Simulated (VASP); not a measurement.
# LaBe2 (P1) in VASP: single point with PBE

Aim: the single point of LaBe2 with PBE.

All numbers are computed with VASP 6.6.1; they aren't measurements. Logs are shortened: lines on timing, memory, paths and dates and some standing lists are left out, and cuts for length are marked.

**1. The cell of the first run**

The typed cell holds 12 atoms: a = 4.437 Å, b = 5.366 Å, c = 9.719 Å, α = 96.00°, β = 89.98°, γ = 114.45°.

**2. Single point, PBE**

File INCAR:

```
SYSTEM = LaBe2
PREC = Accurate
ENCUT = 520
EDIFF = 1E-7
ISMEAR = 0
SIGMA = 0.2
LREAL = .FALSE.
LASPH = .TRUE.
NELM = 100
ALGO = Fast
ISIF = 2
LWAVE = .FALSE.
LCHARG = .FALSE.
GGA = PE
NBANDS = 42
```

File KPOINTS:

```
Automatic mesh
0
G
  6 6 2
  0 0 0
```

File POSCAR:

```
LaBe2
1.0
   -4.4365458287     -0.0014399702      0.0003086414
    2.2193104559      3.6466139426     -3.2519287542
   -0.0019119464     -7.2571609803     -6.4640865304
La Be
4 8
Direct
    0.0892608611      0.1791351405      0.8402819365
    0.5898416362      0.1790220005      0.3402578943
    0.4107070668      0.8210164086      0.6598544744
    0.9100400027      0.8206377874      0.1597060886
    0.7156456866      0.4308474428      0.6314772222
    0.2150502106      0.4306472342      0.1313039610
    0.7841307337      0.5690388754      0.8684232796
    0.2850556576      0.5691748930      0.3685509930
    0.3797083089      0.7600172436      0.9645953347
    0.8801573654      0.7598574499      0.4646317822
    0.1204996288      0.2403180572      0.5354641471
    0.6199028415      0.2402874670      0.0354528863
```

Potentials or basis: VASP PAW PBE potentials, release 64 (La, Be).

Command:

```bash
> cat potpaw_PBE.64/La/POTCAR potpaw_PBE.64/Be/POTCAR > POTCAR
> mpirun -np 1 vasp_std > vasp.out
```

OUTCAR:

```text
SYSTEM = LaBe2
   PREC = Accurate
   ENCUT = 520
   EDIFF = 1E-7
   ISMEAR = 0
   LREAL = .FALSE.
   LASPH = .TRUE.
   NELM = 100
   ISIF = 2
   GGA = PE

 ion  position               nearest neighbor table
   1  0.089  0.179  0.840-  12 2.91  12 2.91   7 2.92   7 2.92   6 2.95   9 2.95  11 3.01   7 3.02
                             3 3.22   3 3.22
   2  0.590  0.179  0.340-  11 2.91  11 2.91   8 2.92   8 2.92   5 2.95  10 2.95  12 3.01   8 3.02
                             4 3.22   4 3.22
   3  0.411  0.821  0.660-  10 2.91  10 2.91   5 2.92   5 2.92  11 2.95   8 2.95   9 3.01   5 3.02
                             1 3.22   1 3.22
   4  0.910  0.821  0.160-   9 2.91   9 2.91   6 2.92   6 2.92  12 2.95   7 2.95  10 3.01   6 3.02
                             2 3.22   2 3.22
   5  0.716  0.431  0.631-   7 2.32   3 2.92   3 2.92   2 2.95   3 3.02
   6  0.215  0.431  0.131-   8 2.33   4 2.92   4 2.92   1 2.95   4 3.02
   7  0.784  0.569  0.868-   5 2.32   1 2.92   1 2.92   4 2.95   1 3.02
   8  0.285  0.569  0.369-   6 2.33   2 2.92   2 2.92   3 2.95   2 3.02
   9  0.380  0.760  0.965-  12 2.37   4 2.91   4 2.91   1 2.95   3 3.01
  10  0.880  0.760  0.465-  11 2.37   3 2.91   3 2.91   2 2.95   4 3.01
  11  0.120  0.240  0.535-  10 2.37   2 2.91   2 2.91   3 2.95   1 3.01
  12  0.620  0.240  0.035-   9 2.37   1 2.91   1 2.91   4 2.95   2 3.01

  LATTYP: Found a triclinic cell.
 ALAT       =     5.3663929010
 B/A-ratio  =     0.8267277769
 C/A-ratio  =     1.8110079748
 COS(alpha) =     0.0003928259
 COS(beta)  =     0.1044519682
 COS(gamma) =     0.4138198947

  Lattice vectors:

 A1 = (  -2.2193104559,  -3.6466139426,   3.2519287542)
 A2 = (  -4.4365458287,  -0.0014399702,   0.0003086414)
 A3 = (  -0.0019119464,  -7.2571609803,  -6.4640865304)

Analysis of symmetry for initial positions (statically):
=====================================================================
 Subroutine PRICEL returns:
 Original cell was already a primitive cell.

 Routine SETGRP: Setting up the symmetry group for a
 triclinic supercell.

 Subroutine GETGRP returns: Found  1 space group operations
 (whereof  1 operations were pure point group operations)
 out of a pool of  2 trial point group operations.

The static configuration has the point symmetry C_1 .

Analysis of symmetry for dynamics (positions and initial velocities):
=====================================================================
 Subroutine PRICEL returns:
[... 135 lines left out ...]
   ISIF   =      2    stress and relaxation
   ISYM   =      2    0-nonsym 1-usesym 2-fastsym
   POTIM  = 0.5000    time-step for ionic-motion
   TEBEG  =    0.0;   TEEND  =   0.0 temperature during run
   PSTRESS=    0.0 pullay stress
   NELECT =      60.0000    total number of electrons
   NUPDOWN=      -1.0000    fix difference up-down
   EMIN   =  10.00;   EMAX   =-10.00  energy-range for DOS
   EFERMI =   0.00;   METHOD = LEGACY
   ISMEAR =     0;   SIGMA  =   0.20  broadening in eV -4-tet -1-fermi 0-gaus
   EFERMI_NEDOS =   21; number of points for ismear=-14 and -15
   IALGO  =     68    algorithm
   IMIX   =      4    mixing-type and parameters
     AMIX     =   0.40;   BMIX     =  1.00
     AMIX_MAG =   1.60;   BMIX_MAG =  1.00
  volume/ion in A,a.u.               =      17.44       117.68
  Fermi-wavevector in a.u.,A,eV,Ry     =   1.079528  2.040012 15.855962  1.165380
  Thomas-Fermi vector in A             =   2.215495
   LORBIT       =      0    0 simple, 1 ext, 2 COOP (PROOUT), +10 PAW based schemes
   GGA     = PE    functional components
   LHFCALC =     F    Hartree Fock is set to
   AEXX    =    0.0000 exact exchange contribution
   IVDW    =     0    specifies the selected vdW correction
   LEPSILON=     F    determine dielectric tensor
   LRPA    =     F    only Hartree local field effects (RPA)
 non-spin polarized calculation
 RMM-DIIS sequential band-by-band and
 Gauss-broadening in eV      SIGMA  =   0.20
  energy-cutoff  :      520.00
  volume of cell :      209.25
 maximum number of plane-waves:      5655
 NGX is ok and might be reduce to    36
   NGX = 17   NGY = 19   NGZ = 37

 number of electron      59.9999996 magnetization

 Free energy of the ion-electron system (eV)
  ---------------------------------------------------
  ext. energy  EPLUGINS =         0.00000000
  ---------------------------------------------------
  free energy    TOTEN  =       -47.96176676 eV

  energy without entropy =      -47.80864928  energy(sigma->0) =      -47.88520802

 E-fermi :   7.1064     XC(G=0): -10.0634

 val. band max:        7.0920467604   @ k =   0.1667   0.3333   0.0000
 cond. band min:       7.1258562114   @ k =   0.3333   0.0000  -0.0000
 fundamental gap:      0.0338094510
 Fermi energy:         7.1064487425

 k-point     1 :       0.0000    0.0000    0.0000
  band No.  band energies     occupation
      1     -25.1464      2.00000
      2     -25.1066      2.00000
      3     -24.7784      2.00000
      4     -24.7376      2.00000
      5      -9.4766      2.00000
      6      -9.4217      2.00000
[... 1069 lines left out ...]
     41       9.5694      0.00000
     42       9.7603      0.00000

 [... further k-points ...]
[... 5 lines left out ...]
  --------------------------------------------------------------------------------------
  -------------------------------------------------------------------------------------
  Total       -0.1674506      0.1525005     -0.0132311     -0.0218827      0.1153296      0.0043732
  in kB       -1.2821038      1.1676362     -0.1013057     -0.1675469      0.8830333      0.0334839
  external PRESSURE =      -0.0719244 kB  Pullay stress =       0.0000000 kB

 VOLUME and BASIS-vectors are now :
 -----------------------------------------------------------------------------
  energy-cutoff  :      520.00
  volume of cell :      209.25
      direct lattice vectors                 reciprocal lattice vectors
    -4.436545829 -0.001439970  0.000308641    -0.225428193  0.068586588 -0.076934753
     2.219310456  3.646613943 -3.251928754    -0.000055186  0.137049652 -0.153864166
    -0.001911946 -7.257160980 -6.464086530     0.000016999 -0.068943157 -0.077299157

 POSITION                                       TOTAL-FORCE (eV/Angst)
 -----------------------------------------------------------------------------------
     -0.00006     -5.44495     -6.01416        -0.003388      0.002630      0.003945
     -2.22020     -1.81733     -2.78144         0.002713      0.004315      0.001497
     -0.00129     -1.79533     -6.93512         0.002399      0.000098      0.001041
     -2.21649      1.83223     -3.70073        -0.003939      0.000701     -0.006350
     -2.22002     -3.01263     -5.48279         0.002488      0.001616      0.004775
      0.00141      0.61720     -2.24913        -0.001044     -0.003323     -0.001643
     -2.21762     -4.22835     -7.46380        -0.003420     -0.001127     -0.009822
     -0.00219     -0.59948     -4.23317         0.003069     -0.000945     -0.004471
      0.00028     -4.22928     -8.70663        -0.001388      0.002703      0.001065
     -2.21939     -0.60227     -5.47415        -0.000367      0.005106     -0.000895
     -0.00229     -3.00978     -4.24275         0.002055     -0.005323      0.003708
     -2.21702      0.61806     -1.01038         0.000821     -0.006451      0.007150
 -----------------------------------------------------------------------------------
    total drift:                               -0.000289      0.000051     -0.000112

  FREE ENERGIE OF THE ION-ELECTRON SYSTEM (eV)
  ---------------------------------------------------
  free  energy   TOTEN  =       -47.9617667567 eV

  energy  without entropy=      -47.8086492808  energy(sigma->0) =      -47.88520802
```

OSZICAR:

```text
N       E                     dE             d eps       ncg     rms          rms(c)
DAV:   1     0.687265825839E+03    0.68727E+03   -0.20335E+04  3368   0.185E+03
DAV:   2     0.121927876099E+03   -0.56534E+03   -0.54469E+03  4800   0.373E+02
DAV:   3    -0.306737520880E+02   -0.15260E+03   -0.14856E+03  5328   0.228E+02
[... 49 lines left out ...]
RMM:  53    -0.479617662791E+02   -0.16334E-06   -0.16431E-06  4402   0.723E-03    0.357E-03
RMM:  54    -0.479617664183E+02   -0.13913E-06   -0.14309E-06  4358   0.682E-03    0.365E-03
RMM:  55    -0.479617665407E+02   -0.12238E-06   -0.12324E-06  4220   0.662E-03    0.367E-03
RMM:  56    -0.479617666581E+02   -0.11745E-06   -0.10892E-06  4199   0.634E-03    0.374E-03
RMM:  57    -0.479617667567E+02   -0.98557E-07   -0.96425E-07  4065   0.602E-03
   1 F= -.47961767E+02 E0= -.47885208E+02  d E =-.153117E+00
```

stdout:

```text
POSCAR found type information on POSCAR LaBe
[... 40 lines left out ...]
 num prob  num prob  num prob  num prob  num prob  num prob  num prob  num prob  num prob  num prob  num prob  num prob  num prob  num prob  num prob  num prob  num prob  num prob  num prob  num prob  num prob  num prob  num prob  num prob  num prob  num prob  num prob  num prob  num prob  num prob  num prob  num prob  num prob  num prob  num prob  num prob  num prob  num prob  num prob  num prob  num prob  num prob  num prob  num prob  num prob  num prob  num prob  num prob  num prob  num prob  num prob  num prob  num prob  num prob  num
```

Run time: 73 min. Hardware: 1 thread of Intel Xeon 8259CL, shared host; peak memory 0.52 GiB.

Results:

- Free energy: -47.9618 eV
- Pressure: 0.0 GPa
- Largest force: 0.010 eV/Å
- Band gap on the k mesh: zero (bands 30 and 31 overlap by 1.04 eV)

Forces on the atoms (eV/Å):
```
La  -0.003  0.003  0.004
La   0.003  0.004  0.001
La   0.002  0.000  0.001
La  -0.004  0.001 -0.006
Be   0.002  0.002  0.005
Be  -0.001 -0.003 -0.002
Be  -0.003 -0.001 -0.010
Be   0.003 -0.001 -0.004
Be  -0.001  0.003  0.001
Be   0.000  0.005 -0.001
Be   0.002 -0.005  0.004
Be   0.001 -0.006  0.007
```

Caveat: spin-orbit coupling is left out, which moves the levels of the heavy elements.

The gap in the log of VASP goes by the Fermi energy; the results here count the filled bands.